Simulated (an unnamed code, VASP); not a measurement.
**Cross-check of NaH between VASP and the unnamed code**

Wanted: the spread between two codes on one cell, functional and k mesh. The cell is taken from a series of runs on this material, whose earlier steps may have relaxed, scaled, displaced or heated it; both programs get it as it stands.

Calculated with the unnamed code; plane waves, with VASP 6.6.1 beside it; PBEsol.

### 1. Set-up

Symmetry: Fm-3m, No. 225, cubic system. Conventional cell: a = 4.791 Å, b = 4.791 Å, c = 4.791 Å, α = 90.00°, β = 90.00°, γ = 90.00°. Nearest to Na lie 6 H at 2.40 Å. Nearest to H lie 6 Na at 2.40 Å. Farther neighbours are not listed.

Structure file:

```
Na H
1.0
     0.00000    2.39569    2.39569
     2.39569    0.00000    2.39569
     2.39569    2.39569    0.00000
Na H
1 1
Direct
  0.00000 0.00000 0.00000
  0.50000 0.50000 0.50000
```

### 2. VASP: zone-centre phonons, PBEsol

Second derivatives magnify differences that forces hide, and they need a tight electronic threshold.

Lines of VASP's logs that name or quote its potential files are left out.

Input file INCAR:

```
SYSTEM = NaH
PREC = Accurate
ENCUT = 500
EDIFF = 1E-08
NELM = 120
ISMEAR = 0
SIGMA = 0.01
LREAL = .FALSE.
ALGO = Normal
GGA = PS
NBANDS = 10
LORBIT = 11
LWAVE = .FALSE.
LCHARG = .FALSE.
ISIF = 2
IBRION = 8
LEPSILON = .TRUE.
LASPH = .TRUE.
GGA_COMPAT = .FALSE.
EFERMI = MIDGAP
KPAR = 2
```

Input file POSCAR:

```
NaH
1.0
    0.0000000000      2.3956887567      2.3956887567
    2.3956887567      0.0000000000      2.3956887567
    2.3956887567      2.3956887567      0.0000000000
Na H
1 1
Direct
    0.0000000000      0.0000000000      0.0000000000
    0.5000000000      0.5000000000      0.5000000000
```

Input file KPOINTS:

```
Automatic mesh
0
Gamma
8 8 8
0 0 0
```

The projector-augmented-wave data sets are Na_pv and H (PBE family, release 64).

The run is started by

```bash
> mpirun -np 2 vasp_std
```

Numbers of over 12 decimals in the logs are rounded to 6 here.

Log:

```text
[banner, memory and clock lines left out]
running    2 mpi-ranks, on    1 nodes
 distrk:  each k-point on    1 cores,    2 groups
 distr:  one band on    1 cores,    1 groups

 POSCAR found type information on POSCAR NaH
 POSCAR found :  2 types and       2 ions
|                                                                             |
|               ----> ADVICE to this user running VASP <----                  |
|                                                                             |
|     You enforced a specific xc type in the INCAR file but a different       |
|     [... a line on the potential file left out ...]
|     I HOPE YOU KNOW WHAT YOU ARE DOING!                                     |
|                                                                             |

 LDA part: xc-table for (Slater+PW92), standard interpolation
 POSCAR, INCAR and KPOINTS ok, starting setup
 FFT: planning ... GRIDC
 FFT: planning ... GRID_SOFT
 FFT: planning ... GRID
 WAVECAR not read
 entering main loop
       N       E                     dE             d eps       ncg     rms          rms(c)
DAV:   1     0.317669350203E+02    0.31767E+02   -0.46248E+03   584   0.801E+02
DAV:   2    -0.434582953627E+01   -0.36113E+02   -0.35734E+02   602   0.181E+02
DAV:   3    -0.545673573532E+01   -0.11109E+01   -0.11094E+01   688   0.324E+01
DAV:   4    -0.546451867910E+01   -0.77829E-02   -0.77820E-02   680   0.270E+00
DAV:   5    -0.546459066093E+01   -0.71982E-04   -0.71981E-04   650   0.278E-01    0.292E+00
DAV:   6    -0.516609727451E+01    0.29849E+00   -0.30208E-01   722   0.360E+00    0.136E+00
DAV:   7    -0.508346354181E+01    0.82634E-01   -0.27410E-01   640   0.250E+00    0.321E-01
DAV:   8    -0.508582555656E+01   -0.23620E-02   -0.68260E-03   652   0.108E+00    0.626E-02
DAV:   9    -0.508583621759E+01   -0.10661E-04   -0.64733E-04   732   0.336E-01    0.173E-02
DAV:  10    -0.508582470683E+01    0.11511E-04   -0.35362E-05   666   0.458E-02    0.279E-03
DAV:  11    -0.508582533942E+01   -0.63259E-06   -0.13134E-06   654   0.713E-03    0.225E-03
DAV:  12    -0.508582514240E+01    0.19702E-06   -0.14979E-07   642   0.247E-03    0.171E-04
DAV:  13    -0.508582515149E+01   -0.90816E-08   -0.63922E-09   518   0.539E-04
   1 F= -.50858252E+01 E0= -.50858252E+01  d E =0.000000E+00
 Linear response reoptimize wavefunctions to high precision
DAV:   1    -0.508582516722E+01   -0.15737E-07   -0.17905E-10   388   0.953E-05
DAV:   2    -0.508582516721E+01    0.14097E-10   -0.10231E-11   326   0.308E-05
 Linear response G [H, r] |phi>, progress :
  Direction:   1
       N       E                     dE             d eps       ncg     rms
RMM:   1    -0.185775599659E+02   -0.18578E+02   -0.22477E+02   813   0.121E+02
RMM:   2    -0.214049080018E+02   -0.28273E+01   -0.49886E+00  1111   0.209E+01
RMM:   3    -0.214384513063E+02   -0.33543E-01   -0.13423E-01  1105   0.302E+00
RMM:   4    -0.214392437054E+02   -0.79240E-03   -0.84573E-03  1100   0.561E-01
RMM:   5    -0.214392844409E+02   -0.40735E-04   -0.10693E-03  1138   0.168E-01
RMM:   6    -0.214392850469E+02   -0.60602E-06   -0.12011E-04  1110   0.379E-02
RMM:   7    -0.214392838409E+02    0.12060E-05   -0.24185E-05  1106   0.138E-02
RMM:   8    -0.214392844193E+02   -0.57838E-06   -0.14493E-05  1019   0.546E-03
RMM:   9    -0.214392841353E+02    0.28398E-06   -0.75005E-06   920   0.279E-03
RMM:  10    -0.214392837668E+02    0.36846E-06   -0.29258E-06   701   0.175E-03
RMM:  11    -0.214392841449E+02   -0.37808E-06   -0.65337E-06   590   0.130E-03
RMM:  12    -0.214392839176E+02    0.22735E-06   -0.42175E-06   526   0.114E-03
RMM:  13    -0.214392841843E+02   -0.26676E-06   -0.71147E-06   487   0.105E-03
RMM:  14    -0.214392839228E+02    0.26155E-06   -0.77338E-06   449   0.101E-03
RMM:  15    -0.214392840808E+02   -0.15803E-06   -0.14789E-05   423   0.101E-03
RMM:  16    -0.214392840981E+02   -0.17329E-07   -0.59032E-06   398   0.102E-03
 Linear response G [H, r] |phi>, progress :
  Direction:   2
       N       E                     dE             d eps       ncg     rms
RMM:   1    -0.191323376246E+02   -0.19132E+02   -0.23756E+02   798   0.114E+02
RMM:   2    -0.212782440682E+02   -0.21459E+01   -0.46303E+00  1089   0.191E+01
RMM:   3    -0.213094340077E+02   -0.31190E-01   -0.14149E-01  1118   0.304E+00
RMM:   4    -0.213104012660E+02   -0.96726E-03   -0.96773E-03  1097   0.620E-01
RMM:   5    -0.213104567588E+02   -0.55493E-04   -0.10958E-03  1152   0.171E-01
RMM:   6    -0.213104576170E+02   -0.85816E-06   -0.11336E-04  1120   0.393E-02
RMM:   7    -0.213104568799E+02    0.73703E-06   -0.23475E-05  1120   0.135E-02
RMM:   8    -0.213104571416E+02   -0.26167E-06   -0.83184E-06  1055   0.396E-03
RMM:   9    -0.213104569723E+02    0.16930E-06   -0.42002E-06   943   0.219E-03
RMM:  10    -0.213104570264E+02   -0.54075E-07   -0.42521E-06   717   0.136E-03
[...]
RMM:   1    -0.217009864024E+02   -0.21701E+02   -0.24639E+02   778   0.110E+02
RMM:   2    -0.245141027826E+02   -0.28131E+01   -0.37148E+00  1079   0.173E+01
RMM:   3    -0.245339649655E+02   -0.19862E-01   -0.11284E-01  1095   0.274E+00
RMM:   4    -0.245346828257E+02   -0.71786E-03   -0.31026E-03  1089   0.393E-01
RMM:   5    -0.245347088754E+02   -0.26050E-04   -0.37215E-04  1107   0.116E-01
RMM:   6    -0.245347085495E+02    0.32593E-06   -0.84276E-05  1049   0.307E-02
[...]
RMM:   6    -0.267491284280E+00   -0.59843E-09   -0.21968E-09   956   0.334E-04
 change of polarisation eV/A/(eV/A) component  3 :    -0.163     0.192     0.535
 dielectric tensor                  component  3 :    -1.075     1.266     4.520
 Linear response to external field, progress :
  Direction:   1
       N       E                     dE             d eps       ncg     rms          rms(c)
RMM:   1    -0.173187367108E+00   -0.17319E+00   -0.33001E-01  1460   0.312E+00
RMM:   2    -0.176953807542E+00   -0.37664E-02   -0.36741E-03  2200   0.427E-01    0.523E-01
RMM:   3    -0.175913467688E+00    0.10403E-02   -0.14308E-03  2133   0.194E-01    0.315E-01
RMM:   4    -0.192918315981E+00   -0.17005E-01   -0.34332E-03  2100   0.310E-01    0.308E-02
RMM:   5    -0.194751833720E+00   -0.18335E-02   -0.66352E-05  2202   0.537E-02    0.350E-03
RMM:   6    -0.194797505047E+00   -0.45671E-04   -0.14730E-06  2134   0.692E-03    0.107E-03
RMM:   7    -0.194768425975E+00    0.29079E-04   -0.61441E-08  2169   0.192E-03    0.268E-04
RMM:   8    -0.194788996061E+00   -0.20570E-04   -0.66815E-09  2312   0.651E-04    0.744E-05
RMM:   9    -0.194785433018E+00    0.35630E-05   -0.70786E-10  2108   0.154E-04    0.334E-05
RMM:  10    -0.194785758887E+00   -0.32587E-06   -0.74425E-10  1421   0.551E-05    0.196E-06
 change of polarisation eV/A/(eV/A) component  1 :     0.341    -0.122    -0.076
 dielectric tensor                  component  1 :     3.246    -0.803    -0.497
 Linear response to external field, progress :
  Direction:   2
       N       E                     dE             d eps       ncg     rms          rms(c)
RMM:   1    -0.173187383380E+00   -0.17319E+00   -0.33001E-01  1459   0.312E+00
RMM:   2    -0.176953717911E+00   -0.37663E-02   -0.36803E-03  2197   0.428E-01    0.523E-01
RMM:   3    -0.175913321245E+00    0.10404E-02   -0.14316E-03  2130   0.195E-01    0.315E-01
RMM:   4    -0.192918150254E+00   -0.17005E-01   -0.34343E-03  2100   0.310E-01    0.308E-02
RMM:   5    -0.194751370765E+00   -0.18332E-02   -0.66660E-05  2202   0.538E-02    0.350E-03
RMM:   6    -0.194797640517E+00   -0.46270E-04   -0.14748E-06  2126   0.695E-03    0.107E-03
RMM:   7    -0.194768312930E+00    0.29328E-04   -0.59941E-08  2164   0.191E-03    0.270E-04
RMM:   8    -0.194789006987E+00   -0.20694E-04   -0.64716E-09  2304   0.652E-04    0.750E-05
RMM:   9    -0.194785500780E+00    0.35062E-05   -0.44962E-10  2111   0.155E-04    0.342E-05
RMM:  10    -0.194785737417E+00   -0.23664E-06   -0.30858E-10  1439   0.551E-05    0.186E-06
 change of polarisation eV/A/(eV/A) component  2 :    -0.082     0.341     0.022
 dielectric tensor                  component  2 :    -0.539     3.246     0.146
 Linear response to external field, progress :
  Direction:   3
       N       E                     dE             d eps       ncg     rms          rms(c)
RMM:   1    -0.173187380429E+00   -0.17319E+00   -0.33001E-01  1460   0.312E+00
RMM:   2    -0.176953724618E+00   -0.37663E-02   -0.36782E-03  2192   0.428E-01    0.523E-01
RMM:   3    -0.175913284671E+00    0.10404E-02   -0.14315E-03  2122   0.195E-01    0.315E-01
RMM:   4    -0.192918004628E+00   -0.17005E-01   -0.34345E-03  2105   0.310E-01    0.308E-02
RMM:   5    -0.194751827688E+00   -0.18338E-02   -0.66558E-05  2203   0.538E-02    0.349E-03
RMM:   6    -0.194797587967E+00   -0.45760E-04   -0.14746E-06  2131   0.695E-03    0.107E-03
RMM:   7    -0.194768316810E+00    0.29271E-04   -0.59998E-08  2168   0.191E-03    0.270E-04
RMM:   8    -0.194788979185E+00   -0.20662E-04   -0.64740E-09  2311   0.652E-04    0.748E-05
RMM:   9    -0.194785485738E+00    0.34934E-05   -0.45382E-10  2111   0.155E-04    0.344E-05
RMM:  10    -0.194785733411E+00   -0.24767E-06   -0.29538E-10  1424   0.558E-05    0.187E-06
 change of polarisation eV/A/(eV/A) component  3 :     0.003    -0.024     0.341
 dielectric tensor                  component  3 :     0.021    -0.157     3.246
 Linear response DOF=           2
 Linear response progress:
  Degree of freedom:   1/  2
       N       E                     dE             d eps       ncg     rms          rms(c)
RMM:   1    -0.157703588152E+00   -0.15770E+00   -0.34246E-01  1230   0.577E+00
RMM:   2    -0.161551839757E+00   -0.38483E-02   -0.16825E-02  1965   0.120E+00    0.911E-03
RMM:   3    -0.161684896033E+00   -0.13306E-03   -0.43005E-04  2276   0.187E-01    0.383E-03
RMM:   4    -0.161720105696E+00   -0.35210E-04   -0.16977E-05  2305   0.373E-02    0.236E-03
RMM:   5    -0.161748441163E+00   -0.28335E-04   -0.13759E-06  2221   0.103E-02    0.502E-04
RMM:   6    -0.161750976948E+00   -0.25358E-05   -0.19133E-07  2308   0.301E-03    0.103E-04
RMM:   7    -0.161750935522E+00    0.41425E-07   -0.39427E-08  2340   0.111E-03    0.390E-05
RMM:   8    -0.161751214404E+00   -0.27888E-06   -0.86792E-09  2334   0.335E-04    0.206E-05
RMM:   9    -0.161751264770E+00   -0.50366E-07   -0.44947E-09  2481   0.163E-04    0.525E-06
RMM:  10    -0.161751267960E+00   -0.31905E-08   -0.23990E-09  2518   0.823E-05    0.269E-06
 first order change of Fermi-energy   0.17215E-04
 force on displaced ion       1 direction 1 :  -0.948   0.000   0.000
 Born effective charge ion    1 direction 1 :   0.958   0.000   0.000
 Linear response progress:
  Degree of freedom:   2/  2
       N       E                     dE             d eps       ncg     rms          rms(c)
RMM:   1    -0.156539057974E-01   -0.15654E-01   -0.42152E-03  2193   0.414E-01
RMM:   2    -0.157382596389E-01   -0.84354E-04   -0.12023E-04  2109   0.493E-02    0.755E-02
RMM:   3    -0.161344108469E-01   -0.39615E-03   -0.19788E-05  2132   0.248E-02    0.442E-02
RMM:   4    -0.169770269414E-01   -0.84262E-03   -0.44599E-05  2123   0.344E-02    0.247E-03
RMM:   5    -0.169843430800E-01   -0.73161E-05   -0.69566E-07  2006   0.599E-03    0.588E-04
RMM:   6    -0.169808112466E-01    0.35318E-05   -0.31644E-08  2215   0.163E-03    0.146E-04
RMM:   7    -0.169800195783E-01    0.79167E-06   -0.21530E-09  2278   0.303E-04    0.202E-05
RMM:   8    -0.169801394052E-01   -0.11983E-06   -0.46793E-10  2244   0.684E-05    0.848E-06
RMM:   9    -0.169801658835E-01   -0.26478E-07   -0.40732E-10  2152   0.168E-05    0.851E-07
RMM:  10    -0.169801619328E-01    0.39506E-08   -0.39710E-10  2277   0.763E-06    0.264E-07
 first order change of Fermi-energy  -0.10090E-02
 force on displaced ion       2 direction 1 :  -0.973   0.000   0.000
 Born effective charge ion    2 direction 1 :  -0.958   0.000   0.000
 Born effective charges drift removed
 Linear response finished
```

Hardware: 2 MPI ranks of Intel Xeon Platinum 8375C at 2.90GHz (Ice Lake), shared host.

OUTCAR, selected parts (step 2):

```text
ion  position               nearest neighbor table
   1  0.000  0.000  0.000-
   2  0.500  0.500  0.500-

  LATTYP: Found a face centered cubic cell.
 ALAT       =     4.7913775134

 Subroutine GETGRP returns: Found 48 space group operations
 (whereof 48 operations were pure point group operations)

The static configuration has the point symmetry O_h .

 Found     29 irreducible k-points:

   k-points           NKPTS =     29   k-points in BZ     NKDIM =     29   number of bands    NBANDS=     10

   dimension x,y,z NGX =    28 NGY =   28 NGZ =   28
   dimension x,y,z NGXF=    56 NGYF=   56 NGZF=   56

   ENCUT  =  500.0 eV  36.75 Ry    6.06 a.u.   6.18  6.18  6.18*2*pi/ulx,y,z

   NELECT =       8.0000    total number of electrons

 k-points in reciprocal lattice and weights: Automatic mesh
   0.00000000  0.00000000  0.00000000       0.002
   0.12500000  0.00000000  0.00000000       0.016
   0.25000000  0.00000000  0.00000000       0.016
   0.37500000  0.00000000  0.00000000       0.016
   0.50000000  0.00000000  0.00000000       0.008
   0.12500000  0.12500000  0.00000000       0.012
   0.25000000  0.12500000  0.00000000       0.047
   0.37500000  0.12500000  0.00000000       0.047
   0.50000000  0.12500000  0.00000000       0.047
[...]
-0.37500000  0.50000000  0.12500000       0.023
  -0.25000000  0.50000000  0.25000000       0.012

 average (electrostatic) potential at core
       1 -48.6751       2 -33.6592

  Total       -0.0064935     -0.0064935     -0.0064935     -0.0000000     -0.0000000      0.0000000
  in kB       -0.3783273     -0.3783273     -0.3783273     -0.0000000     -0.0000000      0.0000000
  external PRESSURE =      -0.3783273 kB  Pullay stress =       0.0000000 kB

  energy-cutoff  :      500.00
  volume of cell :       27.50
      direct lattice vectors                 reciprocal lattice vectors
     0.000000000  2.395688757  2.395688757    -0.208708247  0.208708247  0.208708247
     2.395688757  0.000000000  2.395688757     0.208708247 -0.208708247  0.208708247
     2.395688757  2.395688757  0.000000000     0.208708247  0.208708247 -0.208708247

 POSITION                                       TOTAL-FORCE (eV/Angst)
 -----------------------------------------------------------------------------------
      0.00000      0.00000      0.00000        -0.000000     -0.000000     -0.000000
      2.39569      2.39569      2.39569         0.000000      0.000000      0.000000
 -----------------------------------------------------------------------------------
    total drift:                               -0.000000     -0.000000     -0.000000

 MACROSCOPIC STATIC DIELECTRIC TENSOR (including local field effects in DFT)
 ------------------------------------------------------
           3.245688    -0.000000     0.000000
           0.000000     3.245688     0.000000
           0.000000    -0.000000     3.245688
 ------------------------------------------------------

 PIEZOELECTRIC TENSOR (including local field effects)  for field in x, y, z        (C/m^2)
          XX          YY          ZZ          XY          YZ          ZX
  --------------------------------------------------------------------------------
  x     0.00000     0.00000     0.00000     0.00000     0.00000     0.00000
  y     0.00000     0.00000     0.00000     0.00000     0.00000     0.00000
  z     0.00000     0.00000     0.00000     0.00000     0.00000     0.00000

 BORN EFFECTIVE CHARGES (including local field effects) (in |e|, cummulative output)
 ---------------------------------------------------------------------------------
 ion    1
    1     0.95814    -0.00000    -0.00000
    2     0.00000     0.95814    -0.00000
    3    -0.00000    -0.00000     0.95814
 ion    2
    1    -0.95814     0.00000     0.00000
    2    -0.00000    -0.95814     0.00000
    3     0.00000     0.00000    -0.95814

 Eigenvectors and eigenvalues of the dynamical matrix
 ----------------------------------------------------

   1 f  =   15.741710 THz    98.908081 2PiTHz  525.086926 cm-1    65.102452 meV
             X         Y         Z           dx          dy          dz
      0.000000  0.000000  0.000000     0.000000   -0.201664   -0.000000
      2.395689  2.395689  2.395689    -0.000000    0.979455    0.000000

   2 f  =   15.741710 THz    98.908081 2PiTHz  525.086926 cm-1    65.102452 meV
             X         Y         Z           dx          dy          dz
      0.000000  0.000000  0.000000     0.000000    0.000000   -0.201664
      2.395689  2.395689  2.395689     0.000000   -0.000000    0.979455

   3 f  =   15.741710 THz    98.908081 2PiTHz  525.086926 cm-1    65.102452 meV
             X         Y         Z           dx          dy          dz
      0.000000  0.000000  0.000000    -0.201664   -0.000000    0.000000
      2.395689  2.395689  2.395689     0.979455    0.000000    0.000000

   4 f/i=    0.040241 THz     0.252845 2PiTHz    1.342312 cm-1     0.166425 meV
             X         Y         Z           dx          dy          dz
      0.000000  0.000000  0.000000     0.007064    0.124798    0.971446
      2.395689  2.395689  2.395689     0.001454    0.025695    0.200015

   5 f/i=    0.040241 THz     0.252845 2PiTHz    1.342312 cm-1     0.166425 meV
             X         Y         Z           dx          dy          dz
      0.000000  0.000000  0.000000    -0.758341   -0.614106    0.084406
      2.395689  2.395689  2.395689    -0.156138   -0.126441    0.017379

   6 f/i=    0.040241 THz     0.252845 2PiTHz    1.342312 cm-1     0.166425 meV
             X         Y         Z           dx          dy          dz
      0.000000  0.000000  0.000000    -0.619839    0.752749   -0.092196
      2.395689  2.395689  2.395689    -0.127621    0.154986   -0.018983

 MACROSCOPIC STATIC DIELECTRIC TENSOR IONIC CONTRIBUTION
 ------------------------------------------------------
           6.290368    -0.000000    -0.000000
          -0.000000     6.290368    -0.000000
          -0.000000    -0.000000     6.290368
 ------------------------------------------------------

 ELASTIC MODULI CONTR FROM IONIC RELAXATION (kBar)
 Direction    XX          YY          ZZ          XY          YZ          ZX
 --------------------------------------------------------------------------------
 XX           0.0000      0.0000      0.0000      0.0000      0.0000      0.0000
 YY           0.0000      0.0000      0.0000      0.0000      0.0000      0.0000
 ZZ           0.0000      0.0000      0.0000      0.0000      0.0000      0.0000
 XY           0.0000      0.0000      0.0000      0.0000      0.0000      0.0000
 YZ           0.0000      0.0000      0.0000      0.0000      0.0000      0.0000
 ZX           0.0000      0.0000      0.0000      0.0000      0.0000      0.0000
 --------------------------------------------------------------------------------

 PIEZOELECTRIC TENSOR IONIC CONTR  for field in x, y, z        (C/m^2)
          XX          YY          ZZ          XY          YZ          ZX
  --------------------------------------------------------------------------------
  x     0.00000     0.00000     0.00000     0.00000     0.00000     0.00000
  y     0.00000     0.00000     0.00000     0.00000     0.00000     0.00000
  z     0.00000     0.00000     0.00000     0.00000     0.00000     0.00000
```

(Continued in part 2 of 2.)

[Lines on the potential files, build, host, timing and source positions are cut from VASP's logs without a mark.]

[Logs are printed without paths, hosts, clocks, repeated set-up lines and the standing remarks that a program may print on its own settings, such as how far it seeks lower states.]

[Hosts, paths, dates, database ids (printed as entryN), source tags and the programs' standing remarks are cut or masked in the printed files.]

[VASP runs that did not converge can be left out without a line of their own.]
